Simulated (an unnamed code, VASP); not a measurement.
# CoSi: VASP beside the unnamed code, part 3 of 3

Wanted: the spread between two codes on one cell, functional and k mesh. Of the first pair: The cell is taken from a series of runs on this material, whose earlier steps may have relaxed, scaled, displaced or heated it; both programs get it as it stands.

VASP 6.6.1 and the unnamed code.

So far. Step 6 (VASP: single point, PBEsol, pair 2): The run ends at a pressure of 6.53 GPa, with forces up to 0.0094 eV/Å.

**8. The unnamed code: relaxation, PBEsol**

Level of this step: the unnamed code beside VASP: Kohn-Sham DFT, plane waves, PBEsol (unnamed code).

This run makes the geometry at which the two programs are then compared. The cell compared in this pair holds 85.41 Å³, against 82.40 Å³ for the pair before.

The structure compared here is the end of the unnamed-code relaxation.

The input, input.yaml:

```yaml
crystal:
  lattice:
    - [4.4296156313, 0.0, 0.0]
    - [0.0, 4.4296156313, 0.0]
    - [0.0, 0.0, 4.3857580508]
  atoms:
    - { symbol: Si, position: [0.8432709372, 0.8432709372, 0.8432709372] }
    - { symbol: Si, position: [0.6567290628, 0.1567290628, 0.3432709372] }
    - { symbol: Si, position: [0.3432709372, 0.6567290628, 0.1567290628] }
    - { symbol: Si, position: [0.1567290628, 0.3432709372, 0.6567290628] }
    - { symbol: Co, position: [0.1456707251, 0.1456707251, 0.1456707251] }
    - { symbol: Co, position: [0.3543292749, 0.8543292749, 0.6456707251] }
    - { symbol: Co, position: [0.6456707251, 0.3543292749, 0.8543292749] }
    - { symbol: Co, position: [0.8543292749, 0.6456707251, 0.3543292749] }
kpoints:
  mp_grid: { grid: [8, 8, 8] }
hamiltonian:
  xc: pbesol
  pseudopotentials: { kind: paw, paw: { folder: soft_1 }, xc_functional: pbe }
scf:
  occupations: { method: methfessel_paxton, width: 0.2 }
output:
  forces: true
  stress: true
  eigenvalues: true
relax:
  adjacent_minimum: "off"
  f_tol: 0.001
  max_steps: 60
  cell: { stress_tol: 0.01, fix: [a, b, gamma] }
```

The run is started by

```sh
$ dft run input.yaml --threads 4 --pin off --max-ram 16384MiB --backend cpu --events-out ev --progress --plain --runs-dir out
```

Numbers of over 12 decimals in the logs are rounded to 6 here.

The program printed:

```text
[...]
Crystal: 8 atoms, lattice volume = 86.055 Å³
Basis set: ecut = 420 eV, 1727 PW (Γ), exchange–correlation on 60×60×60 points (8 copies of the dense FFT grid, shifted against one another)
Bands: 51, of which v1, the nominal top of the filled ones, is band 42 counted from 1 (41 counted from 0)
Symmetry: 4 space group operations
[...]
k-points: 125 of 512 (time reversal used)
[...]
atoms:
    - { symbol: Si, position: [0.842702, 0.843019, 0.843632] }
    - { symbol: Si, position: [0.657298, 0.156981, 0.343632] }
    - { symbol: Si, position: [0.342702, 0.656981, 0.156368] }
    - { symbol: Si, position: [0.157298, 0.343019, 0.656368] }
    - { symbol: Co, position: [0.144958, 0.145173, 0.145429] }
    - { symbol: Co, position: [0.355042, 0.854827, 0.645429] }
    - { symbol: Co, position: [0.644958, 0.354827, 0.854571] }
    - { symbol: Co, position: [0.855042, 0.645173, 0.354571] }
[key lines of the parts left out:]
SCF converged after 6 iterations
Free energy (F): -22863.756864 eV
Fermi energy:    16.908223 eV
P = ⅓ Tr σ = -2.8039 GPa (-28.039 kbar)
```

Run time: 76 s. Hardware: 4 threads of Arm Neoverse V1, shared host; peak memory 0.69 GiB.

**9. VASP: single point, PBEsol, pair 3**

The same cell, functional, mesh and smearing now go to VASP, with its own data sets.

The input, INCAR:

```
SYSTEM = CoSi
PREC = Accurate
ENCUT = 600
EDIFF = 1E-06
NELM = 120
ISMEAR = 1
SIGMA = 0.2
LREAL = .FALSE.
ALGO = Normal
GGA = PS
NBANDS = 34
LASPH = .TRUE.
LORBIT = 11
LWAVE = .FALSE.
LCHARG = .FALSE.
ISIF = 2
GGA_COMPAT = .FALSE.
KPAR = 2
```

The input, POSCAR:

```
CoSi
1.0
    4.4296156313      0.0000000000      0.0000000000
    0.0000000000      4.4296156313      0.0000000000
    0.0000000000      0.0000000000      4.3526336329
Si Co
4 4
Direct
    0.8427023793      0.8430187541      0.8436324145
    0.6572976207      0.1569812459      0.3436324145
    0.3427023793      0.6569812459      0.1563675855
    0.1572976207      0.3430187541      0.6563675855
    0.1449577827      0.1451725603      0.1454291308
    0.3550422173      0.8548274397      0.6454291308
    0.6449577827      0.3548274397      0.8545708692
    0.8550422173      0.6451725603      0.3545708692
```

The input, KPOINTS:

```
Automatic mesh
0
Gamma
8 8 8
0 0 0
```

The projector-augmented-wave data sets are Si and Co (PBE family, release 64).

The run is started by

```sh
$ mpirun -np 2 vasp_std
```

The program printed:

```text
[... set-up lines as in an earlier step ...]
 entering main loop
       N       E                     dE             d eps       ncg     rms          rms(c)
DAV:   1     0.371117997497E+03    0.37112E+03   -0.24475E+04  8500   0.197E+03
DAV:   2    -0.340505651218E+02   -0.40517E+03   -0.39056E+03  8500   0.400E+02
DAV:   3    -0.649363640055E+02   -0.30886E+02   -0.29620E+02  9150   0.133E+02
DAV:   4    -0.664037894926E+02   -0.14674E+01   -0.14474E+01 11200   0.257E+01
[...]
DAV:  13    -0.597956074189E+02   -0.93327E-06   -0.73153E-05 13536   0.560E-02    0.349E-02
DAV:  14    -0.597956026934E+02    0.47255E-05   -0.14766E-05 11674   0.339E-02    0.659E-03
DAV:  15    -0.597956026508E+02    0.42578E-07   -0.13008E-06  4826   0.111E-02
   1 F= -.59795603E+02 E0= -.59801522E+02  d E =0.177584E-01
```

From OUTCAR (step 9):

```text
  Total       -2.2024082     -2.1897033      0.0663078      0.0000000      0.0000000      0.0000000
  in kB      -41.3165636    -41.0782239      1.2439163      0.0000000      0.0000000      0.0000000
  external PRESSURE =     -27.0502904 kB  Pullay stress =       0.0000000 kB

 POSITION                                       TOTAL-FORCE (eV/Angst)
 -----------------------------------------------------------------------------------
      3.73285      3.73425      3.67202         0.002399      0.001458      0.002534
      2.91158      0.69537      1.49571        -0.002399     -0.001458      0.002534
      1.51804      2.91017      0.68061         0.002399     -0.001458     -0.002534
      0.69677      1.51944      2.85693        -0.002399      0.001458     -0.002534
      0.64211      0.64306      0.63300         0.005747      0.003164      0.005888
      1.57270      3.78656      2.80932        -0.005747     -0.003164      0.005888
      2.85692      1.57175      3.71963         0.005747     -0.003164     -0.005888
      3.78751      2.85787      1.54332        -0.005747      0.003164     -0.005888
 -----------------------------------------------------------------------------------
    total drift:                               -0.000000     -0.000000      0.000000

  FREE ENERGIE OF THE ION-ELECTRON SYSTEM (eV)
  ---------------------------------------------------
  free  energy   TOTEN  =       -59.7956026508 eV

  energy  without entropy=      -59.8133610845  energy(sigma->0) =      -59.80152213

[... 1 part as in an earlier step ...]

[... 2 further parts left out ...]
[key lines of the parts left out:]
E-fermi :  12.2692
```

The run ends at a pressure of -2.71 GPa, with forces up to 0.0088 eV/Å.

**10. Differences**

What differs besides the data sets and the points named for the pairs above, as far as they apply: the data sets hold 84 valence electrons in the unnamed code (on its PAW soft_1 files) and 52 in VASP. Total energies have different zeros and are not compared.

Compared:

| quantity | unnamed code | VASP | difference |
| --- | --- | --- | --- |
| pressure (GPa) | -2.80 | -2.71 | -0.10 |

The largest component of a force difference here is 6 meV/Å.

**11. What came out**

```
difference in volume (relaxation of cell and atoms, PBEsol) : -0.042 %
difference in pressure (single point, PBEsol, pair 2)       : -0.13 GPa
difference in pressure (single point, PBEsol, pair 3)       : -0.099 GPa
```

The difference in pressure is -0.13 GPa (single point, PBEsol, pair 2), within the 1 GPa picked in this series as the mark of a large difference. The data sets hold unlike numbers of valence electrons (84 in the unnamed code and 52 in VASP), so part of the differences may come from the potentials. 4 further pairs of this series are not shown here. Such differences can come from data sets, numerical settings and the points named under the comparisons, not from the functional's error against experiment.

[Lines on the potential files, build, host, timing and source positions are cut from VASP's logs without a mark.]

[Logs are printed without paths, hosts, clocks, repeated set-up lines and the standing remarks that a program may print on its own settings, such as how far it seeks lower states.]

[Hosts, paths, dates, database ids (printed as entryN), source tags and the programs' standing remarks are cut or masked in the printed files.]

[VASP runs that did not converge can be left out without a line of their own.]
